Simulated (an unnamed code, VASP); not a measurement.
# Rb: VASP beside the unnamed code

Wanted: the spread between two codes on one cell, functional and k mesh.

Main program and level: unnamed code; plane waves, with VASP 6.6.1 beside it; relaxation of cell and atoms at PBEsol.

## 1. The starting structure

The structure is cubic, space group Im-3m (No. 229). The conventional cell has a = 5.585 Å, b = 5.585 Å, c = 5.585 Å, α = 90.00°, β = 90.00°, γ = 90.00°. Rb has 8 Rb at 4.84 Å nearest.

## 2. The unnamed code: relaxation of cell and atoms, PBEsol

The unnamed code runs on its default PAW (the set named soft_2) files.

The relaxed volume is the usual yardstick between codes: its relative difference is about their pressure difference at one cell divided by the bulk modulus.

The input, input.yaml:

```yaml
crystal:
  lattice:
    - [-2.7925, 2.7925, 2.7925]
    - [2.7925, -2.7925, 2.7925]
    - [2.7925, 2.7925, -2.7925]
  atoms:
    - { symbol: Rb, position: [0.0, 0.0, 0.0] }
hamiltonian:
  xc: pbesol
  pseudopotentials: { kind: paw }
kpoints:
  mp_grid: { grid: [12, 12, 12] }
scf:
  occupations: { method: methfessel_paxton, width: 0.15 }
relax:
  f_tol: 0.01
  max_steps: 60
  cell: { stress_tol: 0.05 }
output:
  forces: true
  stress: true
```

Started as:

```
$ dft run input.yaml --threads 4 --pin off --max-ram 9216MiB --backend cpu --events-out ev --progress --plain --runs-dir out
```

Numbers of over 12 decimals in the logs are rounded to 6 here.

What it wrote:

```text
Engine: dft, aarch64-unknown-linux-gnu
Pseudopotentials: kind: paw
Pseudopotential: Rb, paw, valence charge 9, recommended cutoff 420 eV (normal), Rb.paw
Functional definition: PBEsol
  exchange = pbesol_x
  correlation = pbesol_c
Crystal: 1 atoms, lattice volume = 87.104 Å³
Basis set: ecut = 420 eV, 1721 PW (Γ), exchange–correlation on 72×72×72 points (8 copies of the dense FFT grid, shifted against one another)
Bands: 9, of which v1, the nominal top of the filled ones, is band 5 counted from 1 (4 counted from 0)
Symmetry: 48 space group operations
Space group: Im-3m (ITA 229), of the structure as read, at distance tolerance 4.4e-5 Å
k-points: 72 of 1728
Non-local potential: Rb, projectors of the file, l = 0: 3, l = 1: 2, l = 2: 2
PAW form: soft (Blöchl's): semilocal exchange-correlation on the pseudo side does not see the compensation charge
PAW frozen core: Rb, regenerated for the run's functional, and the local potential with it (the file was generated under x = pbe(κ = 0.804, μ = 0.219515), c = pbe(β = 0.066725))
PAW one-centre angular grid: Rb, 110 points (default); XC on 64 Gauss nodes
Initial density: superposition of atomic densities (neutral atoms: chi_scale 0, normalization atom), corrected by the library's trained network
Initial wavefunctions: pseudopotential atomic-orbital guess
Functional: x = pbesol(κ = 0.804, μ = 0.123457), c = pbesol(β = 0.046)
SCF iter   1: F=—  HF=-3216.990588 eV  |F-HF|=—  |Δ(HF+E_count)|=         —  Δρ=6.27e-4  dr2=1.29e-4  ethr=1.77e-3  ⟨swp⟩=7.1  Hψ=5297  notcnv=0
preconditioner: auto → Kerker (q_TF=auto, 1.869 Å⁻¹)  [metal: Δε(μ)=0.044 eV  Ē_g=3.608 eV  σ=0.150 eV  W_gap=0.24  n_scr=12 (ndim 8)  ℏωp=4.0 eV  f_vac=0.000  D(μ)=1.10/eV (n_scr^D=0)]
SCF iter   2: F=—  HF=-3216.991234 eV  |F-HF|=—  |Δ(HF+E_count)|=   6.47e-4  S|Δr|=    0.00e0  Δρ=2.85e-4  dr2=2.57e-5  ethr=1.43e-6  ⟨swp⟩=3.2  Hψ=1757  notcnv=0
SCF iter   3: F=—  HF=-3216.991248 eV  |F-HF|=—  |Δ(HF+E_count)|=   1.31e-5  S|Δr|=    0.00e0  Δρ=4.20e-5  dr2=1.05e-6  ethr=2.85e-7  ⟨swp⟩=2.4  Hψ=957  notcnv=0
SCF iter   4: F=—  HF=-3216.991248 eV  |F-HF|=—  |Δ(HF+E_count)|=   4.67e-7  S|Δr|=    0.00e0  Δρ=1.46e-5  dr2=3.01e-7  ethr=1.11e-9  ⟨swp⟩=4.6  Hψ=1990  notcnv=0
SCF iter   5: F=-3216.991248 eV  HF=-3216.991248 eV  |F-HF|=5.29e-9  |Δ(HF+E_count)|=   2.41e-8  S|Δr|=    0.00e0  Δρ=4.61e-6  dr2=4.36e-8  ethr=1.11e-9  ⟨swp⟩=4.1  Hψ=1929  notcnv=0
SCF 1 converged in 5 iterations: F = -3216.991248 eV  dr2 = 4.36e-8
  greatest PAW one-centre occupation: 0.975 electrons in one spin orbital (limit 2), on the Rb atom at site 0 (counted from 0), in its partial waves of l = 0
relax step   1: F+E_penalty+E_count = -3216.99124809 eV  Δ(F+E_penalty+E_count) = +0.000e0 eV  max|allowed force component| = 0.000e0 eV/Å  Δτ_max = 0.0000 Å  P = -0.023 GPa  Ω = 87.104 Å³  (5 SCF iters, dr2 threshold 1.00e-7 eV, accepted)
Initial density: handed on by an earlier stage of this run
Initial wavefunctions: pseudopotential atomic-orbital guess (no wavefunctions were taken with the density)
iter 1 solved again at ethr=9.15e-8 eV; its pass at ethr=3.10e-3 eV (dr2=8.24e-6 eV) is discarded
SCF iter   1: F=—  HF=-3216.991248 eV  |F-HF|=—  |Δ(HF+E_count)|=         —  Δρ=4.60e-6  dr2=4.41e-8  ethr=9.15e-8  ⟨swp⟩=4.0  Hψ=7738  notcnv=0
SCF iter   2: F=—  HF=-3216.991248 eV  |F-HF|=—  |Δ(HF+E_count)|=   2.23e-7  S|Δr|=    0.00e0  Δρ=3.32e-6  dr2=2.44e-8  ethr=4.90e-10  ⟨swp⟩=2.1  Hψ=847  notcnv=0
SCF iter   3: F=—  HF=-3216.991248 eV  |F-HF|=—  |Δ(HF+E_count)|=  5.42e-10  S|Δr|=    0.00e0  Δρ=7.68e-7  dr2=3.56e-10  ethr=2.71e-10  ⟨swp⟩=2.4  Hψ=931  notcnv=0
SCF iter   4: F=—  HF=-3216.991248 eV  |F-HF|=—  |Δ(HF+E_count)|=  9.82e-11  S|Δr|=    0.00e0  Δρ=2.06e-7  dr2=3.65e-11  ethr=3.96e-12  ⟨swp⟩=2.1  Hψ=973  notcnv=0
SCF iter   5: F=-3216.991248 eV  HF=-3216.991248 eV  |F-HF|=1.82e-12  |Δ(HF+E_count)|=  2.91e-11  S|Δr|=    0.00e0  Δρ=4.05e-8  dr2=1.88e-12  ethr=1.00e-12  ⟨swp⟩=5.8  Hψ=2342  notcnv=0
SCF 2 converged in 5 iterations: F = -3216.991248 eV  dr2 = 1.88e-12
relax step   2: F+E_penalty+E_count = -3216.99124809 eV  Δ(F+E_penalty+E_count) = -5.597e-9 eV  max|allowed force component| = 0.000e0 eV/Å  Δτ_max = 0.0000 Å  P = -0.023 GPa  Ω = 87.104 Å³  stress off target by 2.33e-2 GPa  SCF on the basis re-selected at this cell (its energy is not comparable with the rows above)  (5 SCF iters)
basis re-selected at this cell: Δ(F+E_penalty+E_count) = -5.597e-9 eV, ΔP = +0.000 GPa vs the last step (what re-selecting the basis moved, of the pressure what is left beyond the Pulay correction that the steps carried, after the strain that the cell walked since its last selection, with what the two solves' SCF thresholds leave and, on support functions, any second-order correction that the steps lacked; it is no measure of the basis error at this ecutwfc). This SCF's stress stands 2.33e-2 GPa from its target on what of the cell is left free (relax.cell.stress_tol is 5.00e-2 GPa) and its largest allowed force component is 0.00e0 eV/Å (relax.f_tol is 1.00e-2 eV/Å): [rest of the remark cut]
SCF converged after 5 iterations
Stability not checked: this state was not tested for a lower state beside it, because cold or Methfessel-Paxton smearing, or corrected tetrahedra, fill the levels in a way that the test cannot read (fill_not_monotonic; see scf.lower_state_search)
Free energy (F): -3216.991248 eV
Harris-Foulkes:  -3216.991248 eV  (|F-HF|=1.82e-12)
Internal energy: -3216.990129 eV  (E = F + TS)
E sigma→0 (E₀):  -3216.990968 eV
Entropy (-TS):   -0.001119 eV (-1.119 meV/atom)
Fermi energy:    2.049299 eV
--- Per-component energies (eV) ---
  E_band       = -117.386251
  E_kinetic    = 190.870337
  E_local      = -701.184742  (includes V_loc(G=0)·N_el)
  E_nonlocal   = 175.159696
  E_hartree    = 195.094941
  E_xc         = -127.766144
  E_vxc        = -134.287131  (∫ρ·V_xc dr)
  E_paw        = -2569.279168  (= ΣΔE_a)
  E_vpaw       = -38.134269  (= ΣTr[D̂ρ^β])
  E_aug_tail   = -0.000001  (compensation charges beyond the density's cutoff)
  E_ewald      = -380.008719
  E_core_change = 0.123671  (= ΣΔE_core)
  E_smearing   = -0.001119  (= −TS)
  E_closure    = -0.000000  (closes the sum)
  Σ components = -3216.991248   (vs F -3216.991248, Δ=0.00e0)
--- Forces (eV/Å), atoms counted from 1 ---
  atom   1  Rb    -0.00000000    -0.00000000     0.00000000
  max |Σ_I F_I| component: 1.64e-32 eV/Å
--- Stress (GPa, compression-positive) ---
       -0.023306      -0.000000      -0.000000
        0.000000      -0.023306      -0.000000
       -0.000000      -0.000000      -0.023306
  P = ⅓ Tr σ = -0.0233 GPa (-0.233 kbar)
--- Relaxed structure (1 steps of the walk, 1 accepted, 1 SCFs on fresh bases) ---
  F+E_penalty+E_count = -3216.99124809 eV   max|allowed force component| = 0.000e0 eV/Å   (the final SCF, on the basis selected at the relaxed cell)
  cell:  # Å, volume = 87.1043 Å³
    - [-2.7925, 2.7925, 2.7925]
    - [2.7925, -2.7925, 2.7925]
    - [2.7925, 2.7925, -2.7925]
  atoms:
    - { symbol: Rb, position: [0.0, 0.0, 0.0] }
```

Wall time 1.8 s (4 threads of Arm Neoverse V1, shared host); peak memory 0.37 GiB.

## 3. VASP: relaxation of cell and atoms, PBEsol

The same cell, functional, mesh and smearing now go to VASP, with its own data sets and cutoff.

Lines of VASP's logs that name or quote its potential files are left out.

The input, INCAR:

```
SYSTEM = Rb
PREC = Accurate
ENCUT = 520
EDIFF = 1E-07
NELM = 100
ISMEAR = 1
SIGMA = 0.15
LREAL = .FALSE.
ALGO = Normal
GGA = PS
NBANDS = 10
LORBIT = 11
LWAVE = .FALSE.
LCHARG = .FALSE.
KPAR = 4
IBRION = 2
NSW = 50
ISIF = 3
EDIFFG = -0.005
LASPH = .TRUE.
```

The input, POSCAR:

```
Rb
1.0
   -2.7925000000      2.7925000000      2.7925000000
    2.7925000000     -2.7925000000      2.7925000000
    2.7925000000      2.7925000000     -2.7925000000
Rb
1
Direct
    0.0000000000      0.0000000000      0.0000000000
```

The input, KPOINTS:

```
Automatic mesh
0
Gamma
12 12 12
0 0 0
```

Potentials, in the order of the species: Rb_sv (PBE family, release 64).

Started as:

```
$ mpirun -np 4 vasp_std
```

What it wrote:

```text
[banner, memory and clock lines left out]
running    4 mpi-ranks, on    1 nodes
 distrk:  each k-point on    1 cores,    4 groups
 distr:  one band on    1 cores,    1 groups

 POSCAR found type information on POSCAR Rb
 POSCAR found :  1 types and       1 ions
|                                                                             |
|               ----> ADVICE to this user running VASP <----                  |
|                                                                             |
|     You enforced a specific xc type in the INCAR file but a different       |
|     [... a line on the potential file left out ...]
|     I HOPE YOU KNOW WHAT YOU ARE DOING!                                     |
|                                                                             |

 LDA part: xc-table for (Slater+PW92), standard interpolation
 POSCAR, INCAR and KPOINTS ok, starting setup
 FFT: planning ... GRIDC
 FFT: planning ... GRID_SOFT
 FFT: planning ... GRID
 WAVECAR not read
 entering main loop
       N       E                     dE             d eps       ncg     rms          rms(c)
DAV:   1     0.416799278117E+02    0.41680E+02   -0.33154E+03  1440   0.659E+02
DAV:   2     0.151031821553E+01   -0.40170E+02   -0.39248E+02  1620   0.125E+02
DAV:   3    -0.927091511973E+00   -0.24374E+01   -0.24281E+01  1958   0.310E+01
DAV:   4    -0.102187758938E+01   -0.94786E-01   -0.94634E-01  2046   0.506E+00
DAV:   5    -0.102367473851E+01   -0.17971E-02   -0.17964E-02  1906   0.616E-01    0.119E+00
DAV:   6    -0.102316545468E+01    0.50928E-03   -0.24261E-03  2054   0.275E-01    0.721E-01
DAV:   7    -0.102338873911E+01   -0.22328E-03   -0.38648E-03  2026   0.349E-01    0.557E-02
DAV:   8    -0.102346457272E+01   -0.75834E-04   -0.14190E-04  1660   0.102E-01    0.167E-02
DAV:   9    -0.102347279422E+01   -0.82215E-05   -0.11504E-05  2084   0.242E-02    0.563E-03
DAV:  10    -0.102347244352E+01    0.35070E-06   -0.33714E-06  1974   0.103E-02    0.707E-04
DAV:  11    -0.102347246221E+01   -0.18689E-07   -0.12377E-07  1520   0.213E-03
   1 F= -.10234725E+01 E0= -.10230997E+01  d E =-.102347E+01
 curvature:   0.00 expect dE= 0.000E+00 dE for cont linesearch  0.000E+00
 trial: gam= 0.00000 g(F)=  0.135E-61 g(S)=  0.225E-04 ort = 0.000E+00 (trialstep = 0.100E+01)
 search vector abs. value=  0.225E-04
 bond charge predicted
       N       E                     dE             d eps       ncg     rms          rms(c)
DAV:   1    -0.102366356486E+01   -0.19112E-03   -0.40556E-03  1478   0.392E-01    0.601E-02
DAV:   2    -0.102353332553E+01    0.13024E-03   -0.32127E-04  1672   0.121E-01    0.306E-02
DAV:   3    -0.102348927053E+01    0.44055E-04   -0.22499E-04  2046   0.782E-02    0.651E-03
DAV:   4    -0.102349050735E+01   -0.12368E-05   -0.56049E-06  1644   0.170E-02    0.348E-03
DAV:   5    -0.102349238843E+01   -0.18811E-05   -0.82714E-07  2604   0.875E-03    0.212E-03
DAV:   6    -0.102349255259E+01   -0.16417E-06   -0.30952E-08   824   0.179E-03    0.375E-04
DAV:   7    -0.102349246376E+01    0.88834E-07   -0.88357E-09   768   0.935E-04
   2 F= -.10234925E+01 E0= -.10231193E+01  d E =-.200015E-04
 ZBRENT: can't locate minimum, use default step
 trial-energy change:   -0.000020  1 .order   -0.000020   -0.000022   -0.000017
 step:   4.0000(harm=  4.5156)  dis= 0.00000  next Energy=    -1.023523 (dE=-0.507E-04)
 bond charge predicted
       N       E                     dE             d eps       ncg     rms          rms(c)
DAV:   1    -0.102506967774E+01   -0.15771E-02   -0.36645E-02  1484   0.118E+00    0.181E-01
DAV:   2    -0.102389457481E+01    0.11751E-02   -0.28980E-03  1640   0.363E-01    0.918E-02
DAV:   3    -0.102350274874E+01    0.39183E-03   -0.20195E-03  2050   0.234E-01    0.194E-02
DAV:   4    -0.102351010467E+01   -0.73559E-05   -0.47268E-05  1644   0.502E-02    0.104E-02
DAV:   5    -0.102352094326E+01   -0.10839E-04   -0.73416E-06  2640   0.264E-02    0.633E-03
DAV:   6    -0.102352142858E+01   -0.48531E-06   -0.36261E-07  1994   0.536E-03    0.882E-04
DAV:   7    -0.102352116890E+01    0.25968E-06   -0.69859E-08   790   0.292E-03    0.155E-04
DAV:   8    -0.102352117107E+01   -0.21746E-08   -0.47363E-09   760   0.481E-04
   3 F= -.10235212E+01 E0= -.10231469E+01  d E =-.487089E-04
 curvature:  -2.21 expect dE=-0.193E-06 dE for cont linesearch -0.193E-06
 trial: gam=-0.05845 g(F)=  0.657E-62 g(S)=  0.873E-07 ort = 0.140E-05 (trialstep = 0.160E+01)
 search vector abs. value=  0.439E-09
 reached required accuracy - stopping structural energy minimisation
```

OUTCAR, selected parts (step 3):

```text
ion  position               nearest neighbor table
   1  0.000  0.000  0.000-

  LATTYP: Found a body centered cubic cell.
 ALAT       =     5.5850000000

 Subroutine GETGRP returns: Found 48 space group operations
 (whereof 48 operations were pure point group operations)

The static configuration has the point symmetry O_h .

 Found     72 irreducible k-points:

   k-points           NKPTS =     72   k-points in BZ     NKDIM =     72   number of bands    NBANDS=     10

   dimension x,y,z NGX =    36 NGY =   36 NGZ =   36
   dimension x,y,z NGXF=    72 NGYF=   72 NGZF=   72

   ENCUT  =  520.0 eV  38.22 Ry    6.18 a.u.   8.99  8.99  8.99*2*pi/ulx,y,z

   NELECT =       9.0000    total number of electrons

 k-points in reciprocal lattice and weights: Automatic mesh
   0.00000000  0.00000000  0.00000000       0.001
   0.08333333  0.00000000  0.00000000       0.007
   0.16666667  0.00000000  0.00000000       0.007
   0.25000000  0.00000000  0.00000000       0.007
   0.33333333  0.00000000  0.00000000       0.007
   0.41666667  0.00000000  0.00000000       0.007
   0.50000000  0.00000000  0.00000000       0.003
   0.08333333  0.08333333  0.00000000       0.014
   0.16666667  0.08333333  0.00000000       0.028
[...]
0.50000000  0.50000000  0.41666667       0.007
   0.50000000  0.50000000  0.50000000       0.001

 average (electrostatic) potential at core
       1 -40.9322

 E-fermi :   0.0505

 k-point     1 :       0.0000    0.0000    0.0000
  band No.  band energies     occupation
      1     -28.7697      2.00000
      2     -12.8111      2.00000
      3     -12.8111      2.00000
      4     -12.8111      2.00000
      5      -1.9844      2.00000
      6       3.7868      0.00000
      7       3.7868      0.00000
      8       3.7868      0.00000
      9       4.7693      0.00000
     10       4.7693      0.00000

 k-point     2 :       0.0833    0.0000    0.0000
  band No.  band energies     occupation
      1     -28.7693      2.00000
      2     -12.8190      2.00000
      3     -12.8137      2.00000
      4     -12.8111      2.00000
      5      -1.8982      2.00000
      6       3.6587      0.00000
      7       3.6659      0.00000
      8       3.8673      0.00000
      9       4.5821      0.00000
     10       4.7355      0.00000

 k-point     3 :       0.1667    0.0000    0.0000
  band No.  band energies     occupation
      1     -28.7683      2.00000
      2     -12.8406      2.00000
      3     -12.8207      2.00000
      4     -12.8111      2.00000
      5      -1.6457      2.00000
      6       3.1868      0.00000
      7       3.3923      0.00000
      8       4.1063      0.00000
      9       4.4948      0.00000
     10       4.6824      0.00000

  Total       -0.0007767     -0.0007767     -0.0007767      0.0000000     -0.0000000      0.0000000
  in kB       -0.0143899     -0.0143899     -0.0143899      0.0000000     -0.0000000      0.0000000
  external PRESSURE =      -0.0143899 kB  Pullay stress =       0.0000000 kB

  energy-cutoff  :      520.00
  volume of cell :       86.48
      direct lattice vectors                 reciprocal lattice vectors
    -2.785785689  2.785785689  2.785785689     0.000000000  0.179482579  0.179482579
     2.785785689 -2.785785689  2.785785689     0.179482579  0.000000000  0.179482579
     2.785785689  2.785785689 -2.785785689     0.179482579  0.179482579  0.000000000

 POSITION                                       TOTAL-FORCE (eV/Angst)
 -----------------------------------------------------------------------------------
      0.00000      0.00000     -0.00000         0.000000      0.000000      0.000000
 -----------------------------------------------------------------------------------
    total drift:                               -0.000000      0.000000      0.000000

  FREE ENERGIE OF THE ION-ELECTRON SYSTEM (eV)
  ---------------------------------------------------
  free  energy   TOTEN  =        -1.0235211711 eV

  energy  without entropy=       -1.0223984863  energy(sigma->0) =       -1.02314694

 reached required accuracy - stopping structural energy minimisation

 total charge
# of ion       s       p       d       tot
------------------------------------------
    1        1.963   5.323   0.005   7.292

[... 3 further parts left out ...]
```

## 4. Differences

Known differences besides the PAW data sets themselves: both relaxations stop at a tolerance, which leaves soft axes loose, and VASP keeps its plane-wave basis; the cutoff is 420 eV in the unnamed code and 520 eV in VASP; the unnamed code makes its cores anew for this functional, VASP keeps those of its PBE data sets; the unnamed code adds a Pulay correction to the stress that steers its cell, VASP none. Total energies have different zeros and are not compared.

Both answers:

```csv
quantity,unnamed code,VASP,difference
volume (Å³),87.10,86.48,+0.72 %
"edge a after relaxation, in the typed setting (Å)",4.837,4.825,+0.24 %
```

The walks stopped with -0.02 GPa left in the unnamed code and 0.00 GPa in VASP; each walk ends within a tolerance, so the volume difference is uncertain by about these residues over the bulk modulus, most in soft cells.

## 5. Results

| Property | Result |
| --- | --- |
| difference in volume (relaxation of cell and atoms, PBEsol) | 0.72 % |

What this shows: The difference in volume is 0.72 % (relaxation of cell and atoms, PBEsol), within the 1.2 % picked in this series as the mark of a large difference, as far as the stopping tolerances let one tell. Differences of this kind measure data sets and numerical settings, not the functional's error against experiment.

[Lines on the potential files, build, host, timing and source positions are cut from VASP's logs without a mark.]

[Logs are printed without paths, hosts, clocks, repeated set-up lines and the standing remarks that a program may print on its own settings, such as how far it seeks lower states.]

[Hosts, paths, dates, database ids (printed as entryN), source tags and the programs' standing remarks are cut or masked in the printed files.]
